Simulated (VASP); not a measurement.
# Mg6HO6 in VASP: single point with LDA

Aim: the single point of Mg6HO6 with LDA.

Program: VASP 6.6.1. These are calculated values, not measurements. Logs are shortened: lines on timing, memory, paths and dates and some standing lists are left out, and cuts for length are marked.

### Step 1. The cell of the first run

The cell holds a slab with vacuum, 26 atoms: a = 6.034 Å, b = 6.034 Å, c = 18.158 Å, α = 90.00°, β = 90.00°, γ = 60.00°.

### Step 2. Single point, LDA

INCAR reads:

```
  ALGO = Normal
  EDIFF = 1E-6
  ENCUT = 520
  ISIF = 2
  ISMEAR = 0
  LASPH = T
  LCHARG = F
  LREAL = Auto
  LWAVE = F
  NBANDS = 68
  NELM = 100
  PREC = Accurate
  SIGMA = 0.02
```

KPOINTS reads:

```
k-points
0
Gamma
  2 2 1
```

POSCAR reads:

```
Mg6HO6
1.0
    6.0337420000      0.0000000000      0.0000000000
    3.0168710000      5.2253740000      0.0000000000
    0.0000000000      0.0000000000     18.1581620000
Mg O H
12 12 2
Direct
    0.0000000000      0.0000000000      0.0550716532
    0.0000000829      0.5000000000      0.0550716532
    0.5000000000      0.0000000000      0.0550716532
    0.5000000829      0.5000000000      0.0550716532
    0.6652077449      0.6711586577      0.1982467168
    0.6652023311      0.1636340289      0.1982499660
    0.1535323667      0.6732387002      0.1982979335
    0.1763945008      0.1618027724      0.1926276459
    0.3137644479      0.3531789304      0.3264217491
    0.3137703467      0.8330467829      0.3264263200
    0.8389336403      0.3305248581      0.3206523325
    0.7454213774      0.8772817027      0.3653067419
    0.3333332824      0.8333332695      0.1228997186
    0.3333333652      0.3333332695      0.1228997186
    0.8333332824      0.8333332695      0.1228997186
    0.8333333652      0.3333332695      0.1228997186
    1.0025998522      0.4839965522      0.2489216695
    1.0026071470      0.0134026770      0.2489194116
    0.4928080781      0.5036052922      0.2491064900
    0.4986971195      0.0006265580      0.2568051766
    0.6279886164      0.2364299665      0.3848745815
    0.6279910604      0.6355545077      0.3848760133
    0.1669475392      0.1665197553      0.3768459605
    0.1068480453      0.6965675567      0.3626131323
    0.1423012115      0.1788423183      0.4297210808
   -0.3948023206      0.4473589833      0.4024204102
```

Potentials or basis: VASP PAW LDA potentials, release 64 (Mg, O, H).

The run is started by

```console
cat potpaw_LDA.64/Mg/POTCAR potpaw_LDA.64/O/POTCAR potpaw_LDA.64/H/POTCAR > POTCAR
mpirun -np 1 vasp_std > vasp.out
```

OUTCAR:

```text
EDIFF = 1E-6
   ENCUT = 520
   ISIF = 2
   ISMEAR = 0
   LASPH = T
   LREAL = Auto
   NELM = 100
   PREC = Accurate

 ion  position               nearest neighbor table
   1  0.000  0.000  0.055-  16 2.13  13 2.13  15 2.13   4 3.02   2 3.02   3 3.02   3 3.02   2 3.02
                             4 3.02   8 3.06   7 3.11   6 3.13
   2  0.000  0.500  0.055-  15 2.13  14 2.13  16 2.13   1 3.02   3 3.02   4 3.02   4 3.02   3 3.02
                             1 3.02   8 3.06   7 3.11   5 3.13
   3  0.500  0.000  0.055-  14 2.13  15 2.13  13 2.13   8 3.02   2 3.02   4 3.02   1 3.02   1 3.02
                             2 3.02   4 3.02   5 3.12   6 3.12
   4  0.500  0.500  0.055-  13 2.13  16 2.13  14 2.13   3 3.02   1 3.02   2 3.02   2 3.02   1 3.02
                             3 3.02   5 3.14   6 3.14   7 3.17
   5  0.665  0.671  0.198-  17 1.99  19 2.00  20 2.02  15 2.20  13 2.21  16 2.23  11 2.85   7 2.95
                             8 2.96  10 2.97   6 2.97   6 3.06   8 3.08   7 3.08   3 3.12   2 3.13
   6  0.665  0.164  0.198-  18 1.99  19 2.00  20 2.02  15 2.20  14 2.21  16 2.23  11 2.85   7 2.95
                             8 2.96   9 2.97   5 2.97   5 3.06   8 3.08   7 3.08   3 3.12   1 3.13
   7  0.154  0.673  0.198-  19 2.00  18 2.00  17 2.00  15 2.16  13 2.24  14 2.24   9 2.87  10 2.87
                             6 2.95   5 2.95   8 3.02   8 3.02   5 3.08   6 3.08   1 3.11   2 3.11
   8  0.176  0.162  0.193-  18 1.97  17 1.97  20 2.05  14 2.13  13 2.13  16 2.19  11 2.92   6 2.96
                             5 2.96   9 2.98  10 2.98   3 3.02   7 3.02   7 3.02   2 3.06   1 3.06
   9  0.314  0.353  0.326-  24 1.92  21 1.97  23 1.97  17 2.16  19 2.22  20 2.23  12 2.84   7 2.87
                            10 2.90  11 2.94   6 2.97   8 2.98  11 3.10  10 3.14  12 3.38
  10  0.314  0.833  0.326-  24 1.92  22 1.97  23 1.97  18 2.16  19 2.22  20 2.23  12 2.84   7 2.87
                             9 2.90  11 2.94   5 2.97   8 2.98  11 3.10   9 3.14  12 3.38
  11  0.839  0.331  0.321-  26 1.92  23 1.99  22 2.01  21 2.01  18 2.11  17 2.11  19 2.23   6 2.85
                             5 2.85   8 2.92  10 2.94   9 2.94   9 3.10  10 3.10  12 3.16  12 3.16
  12  0.745  0.877  0.365-  24 1.89  21 1.95  22 1.95  20 2.35  10 2.84   9 2.84  11 3.16  11 3.16
                             9 3.38  10 3.38   6 3.40   5 3.40
  13  0.333  0.833  0.123-   4 2.13   1 2.13   3 2.13   8 2.13   5 2.21   7 2.24
  14  0.333  0.333  0.123-   3 2.13   2 2.13   4 2.13   8 2.13   6 2.21   7 2.24
  15  0.833  0.833  0.123-   2 2.13   3 2.13   1 2.13   7 2.16   5 2.20   6 2.20
  16  0.833  0.333  0.123-   1 2.13   4 2.13   2 2.13   8 2.19   5 2.23   6 2.23
  17  0.003  0.484  0.249-   8 1.97   5 1.99   7 2.00  11 2.11   9 2.16
  18  0.003  0.013  0.249-   8 1.97   6 1.99   7 2.00  11 2.11  10 2.16
  19  0.493  0.504  0.249-   7 2.00   5 2.00   6 2.00  10 2.22   9 2.22  11 2.23
  20  0.499  0.001  0.257-   5 2.02   6 2.02   8 2.05  10 2.23   9 2.23  12 2.35
  21  0.628  0.236  0.385-  26 1.25  12 1.95   9 1.97  11 2.01
  22  0.628  0.636  0.385-  26 1.25  12 1.95  10 1.97  11 2.01
  23  0.167  0.167  0.377-  25 0.97  10 1.97   9 1.97  11 1.99
  24  0.107  0.697  0.363-  12 1.89   9 1.92  10 1.92
  25  0.142  0.179  0.430-  23 0.97
  26  0.605  0.447  0.402-  21 1.25  22 1.25  11 1.92

  LATTYP: Found a hexagonal cell.
 ALAT       =     6.0337421283
 C/A-ratio  =     3.0094362029

  Lattice vectors:

 A1 = (  -3.0168710000,  -5.2253740000,   0.0000000000)
 A2 = (   6.0337420000,   0.0000000000,   0.0000000000)
 A3 = (   0.0000000000,   0.0000000000,  18.1581620000)

Analysis of symmetry for initial positions (statically):
=====================================================================
 Subroutine PRICEL returns:
 Original cell was already a primitive cell.

 Routine SETGRP: Setting up the symmetry group for a
 hexagonal supercell.

 Subroutine GETGRP returns: Found  1 space group operations
 (whereof  1 operations were pure point group operations)
 out of a pool of 24 trial point group operations.

The static configuration has the point symmetry C_1 .

Analysis of symmetry for dynamics (positions and initial velocities):
=====================================================================
 Subroutine PRICEL returns:
 Original cell was already a primitive cell.

 Routine SETGRP: Setting up the symmetry group for a
 hexagonal supercell.

 Subroutine GETGRP returns: Found  1 space group operations
 (whereof  1 operations were pure point group operations)
 out of a pool of 24 trial point group operations.

The dynamic configuration has the point symmetry C_1 .

 Subroutine INISYM returns: Found  1 space group operations
 (whereof  1 operations are pure point group operations),
 and found     1 'primitive' translations

[... 79 lines left out ...]
 Generating k-lattice:

  Cartesian coordinates                     Fractional coordinates (reciprocal lattice)
     0.082867315 -0.047843465  0.000000000     0.500000000  0.000000000  0.000000000
     0.000000000  0.095686931  0.000000000     0.000000000  0.500000000  0.000000000
     0.000000000  0.000000000  0.055071653     0.000000000  0.000000000  1.000000000

  Length of vectors
     0.095686933  0.095686931  0.055071653

  Shift w.r.t. Gamma in fractional coordinates (k-lattice)
     0.000000000  0.000000000  0.000000000

 Subroutine IBZKPT returns following result:
 ===========================================

 Found      4 irreducible k-points:

 Following reciprocal coordinates:
            Coordinates               Weight
  0.000000  0.000000  0.000000      1.000000
  0.500000 -0.000000  0.000000      1.000000
  0.500000  0.500000  0.000000      1.000000
  0.000000  0.500000  0.000000      1.000000
   k-points           NKPTS =      4   k-points in BZ     NKDIM =      4   number of bands    NBANDS=     68
   number of dos      NEDOS =    301   number of ions     NIONS =     26
   total plane-waves  NPLWV = 322560
   dimension x,y,z NGX =    48 NGY =   48 NGZ =  140
   dimension x,y,z NGXF=    96 NGYF=   96 NGZF=  280
   ions per type =              12  12   2
   NGX,Y,Z   is equivalent  to a cutoff of  13.23, 13.23, 12.82 a.u.
   NGXF,Y,Z  is equivalent  to a cutoff of  26.45, 26.45, 25.64 a.u.
 SYSTEM =  unknown system
   PREC   = accura    normal or accurate (medium, high low for compatibility)
   ISTART =      0    job   : 0-new  1-cont  2-samecut
   ICHARG =      2    charge: 1-file 2-atom 10-const
   ISPIN  =      1    spin polarized calculation?
   LNONCOLLINEAR =      F non collinear calculations
   LSORBIT =      F    spin-orbit coupling
   LASPH  =      T    aspherical Exc in radial PAW
   ENCUT  =  520.0 eV  38.22 Ry    6.18 a.u.  11.22 11.22 33.76*2*pi/ulx,y,z
   NELM   =    100;   NELMIN=  2; NELMDL= -5     # of ELM steps
   EDIFF  = 0.1E-05   stopping-criterion for ELM
   LREAL  =      T    real-space projection
   EDIFFG = 0.1E-04   stopping-criterion for IOM
   NSW    =      0    number of steps for IOM
   IBRION =     -1    ionic relax: 0-MD 1-quasi-New 2-CG
   NFREE  =      0    steps in history (QN), initial steepest desc. (CG)
   ISIF   =      2    stress and relaxation
   ISYM   =      2    0-nonsym 1-usesym 2-fastsym
   POTIM  = 0.5000    time-step for ionic-motion
   TEBEG  =    0.0;   TEEND  =   0.0 temperature during run
   PSTRESS=    0.0 pullay stress
   NELECT =      98.0000    total number of electrons
   NUPDOWN=      -1.0000    fix difference up-down
   EMIN   =  10.00;   EMAX   =-10.00  energy-range for DOS
   EFERMI =   0.00;   METHOD = LEGACY
   ISMEAR =     0;   SIGMA  =   0.02  broadening in eV -4-tet -1-fermi 0-gaus
   EFERMI_NEDOS =   21; number of points for ismear=-14 and -15
   IALGO  =     38    algorithm
   IMIX   =      4    mixing-type and parameters
     AMIX     =   0.40;   BMIX     =  1.00
     AMIX_MAG =   1.60;   BMIX_MAG =  1.00
  volume/ion in A,a.u.               =      22.02       148.59
  Fermi-wavevector in a.u.,A,eV,Ry     =   0.908988  1.717738 11.241941  0.826259
  Thomas-Fermi vector in A             =   2.032979
   LORBIT       =      0    0 simple, 1 ext, 2 COOP (PROOUT), +10 PAW based schemes
   GGA     = CA    functional components
   LHFCALC =     F    Hartree Fock is set to
   AEXX    =    0.0000 exact exchange contribution
   IVDW    =     0    specifies the selected vdW correction
   LEPSILON=     F    determine dielectric tensor
   LRPA    =     F    only Hartree local field effects (RPA)
 non-spin polarized calculation
 Gauss-broadening in eV      SIGMA  =   0.02
  energy-cutoff  :      520.00
  volume of cell :      572.50
 maximum number of plane-waves:     15487
 NGX is ok and might be reduce to    48
   NGX = 23   NGY = 23   NGZ = 67

 number of electron      98.0000004 magnetization

 Free energy of the ion-electron system (eV)
  ---------------------------------------------------
  ext. energy  EPLUGINS =         0.00000000
  ---------------------------------------------------
  free energy    TOTEN  =      -152.64903769 eV

  energy without entropy =     -152.64315891  energy(sigma->0) =     -152.64609830

 E-fermi :  -1.8562     XC(G=0):  -5.8238

 val. band max:       -1.8564846520   @ k =   0.0000   0.0000   0.0000
 cond. band min:      -1.8555693123   @ k =   0.5000  -0.0000   0.0000
 fundamental gap:      0.0009153397
 Fermi energy:        -1.8562113911

 k-point     1 :       0.0000    0.0000    0.0000
  band No.  band energies     occupation
      1     -19.8056      2.00000
      2     -19.5918      2.00000
      3     -18.9259      2.00000
      4     -18.9164      2.00000
      5     -18.8886      2.00000
      6     -18.4994      2.00000
[... 245 lines left out ...]
     60       4.9342      0.00000
     61       5.1633      0.00000
 [bands above 61 left out]

------------------------ aborting loop because EDIFF is reached ----------------------------------------

  FORCE on cell =-STRESS in cart. coord.  units (eV):
  Direction    XX          YY          ZZ          XY          YZ          ZX
  --------------------------------------------------------------------------------------
  -------------------------------------------------------------------------------------
  Total       -4.5257151     -5.4987346    -10.4149518     -0.8432908     -0.0322507      0.0572913
  in kB      -12.6654841    -15.3885373    -29.1468646     -2.3599997     -0.0902554      0.1603331
  external PRESSURE =     -19.0669620 kB  Pullay stress =       0.0000000 kB

 VOLUME and BASIS-vectors are now :
 -----------------------------------------------------------------------------
  energy-cutoff  :      520.00
  volume of cell :      572.50
      direct lattice vectors                 reciprocal lattice vectors
     6.033742000  0.000000000  0.000000000     0.165734630 -0.095686931  0.000000000
     3.016871000  5.225374000  0.000000000     0.000000000  0.191373861  0.000000000
     0.000000000  0.000000000 18.158162000     0.000000000  0.000000000  0.055071653

 POSITION                                       TOTAL-FORCE (eV/Angst)
 -----------------------------------------------------------------------------------
      0.00000      0.00000      1.00000        -0.082402     -0.084902      1.876668
      1.50844      2.61269      1.00000         0.032321      0.113834      1.876618
      3.01687      0.00000      1.00000         0.102257     -0.059070      1.699971
      4.52531      2.61269      1.00000        -0.050338      0.029092      1.964220
      6.03849      3.50705      3.59980         0.008309      0.006307     -0.024197
      4.50732      0.85505      3.59985        -0.001378     -0.010672     -0.024339
[... 18 lines left out ...]
      1.39815      0.93452      7.80294        -0.014527      0.008499      0.160401
      5.00123      2.33762      7.30722         0.023873     -0.015055      0.010110
 -----------------------------------------------------------------------------------
    total drift:                               -0.000461      0.000140      0.006391

  FREE ENERGIE OF THE ION-ELECTRON SYSTEM (eV)
  ---------------------------------------------------
  free  energy   TOTEN  =      -152.6490376925 eV

  energy  without entropy=     -152.6431589085  energy(sigma->0) =     -152.64609830
```

It took 5 min on 1 thread of Intel Xeon 6975P-C (Granite Rapids), shared host; peak memory 0.53 GiB.

Results:

```
Free energy            : -152.6490 eV
Largest force          : 2.109 eV/Å
Band gap on the k mesh : zero (filled and empty bands touch)
```

Forces on the atoms (eV/Å):
```
Mg  -0.082 -0.085  1.877
Mg   0.032  0.114  1.877
Mg   0.102 -0.059  1.700
Mg  -0.050  0.029  1.964
Mg   0.008  0.006 -0.024
Mg  -0.001 -0.011 -0.024
Mg   0.009 -0.005 -0.006
Mg   0.020 -0.012 -0.010
Mg   0.001 -0.041 -0.074
Mg   0.036  0.019 -0.075
Mg   0.017 -0.009 -0.092
Mg   0.002 -0.001 -0.022
O    0.091  0.122 -1.780
O   -0.060 -0.140 -1.780
O   -0.080  0.046 -1.480
O    0.024 -0.014 -2.108
O   -0.003  0.010  0.033
O   -0.011 -0.002  0.033
O   -0.006  0.002  0.069
O   -0.036  0.023  0.032
O   -0.033 -0.033 -0.030
O    0.013  0.046 -0.030
O    0.004 -0.002 -0.197
O   -0.004  0.002 -0.021
H   -0.015  0.008  0.160
H    0.024 -0.015  0.010
```

Levels at points of the mesh, in eV from the Fermi level:
```
           k point  band 46  band 47  band 48  band 49  band 50  band 51  band 52  band 53
(0.00, 0.00, 0.00)    -0.38    -0.14    -0.12     0.00     2.32     2.35     2.37     3.34
(0.50, 0.00, 0.00)    -0.29    -0.23    -0.09    -0.05     0.00     1.76     1.78     5.14
(0.50, 0.50, 0.00)    -0.24    -0.21    -0.08    -0.07     0.04     1.77     1.78     5.15
(0.00, 0.50, 0.00)    -0.24    -0.21    -0.08    -0.07     0.04     1.77     1.78     5.15
```

Caveat: the k points lie up to 0.60 Å⁻¹ apart; there is no dipole correction, which matters where the two faces differ.
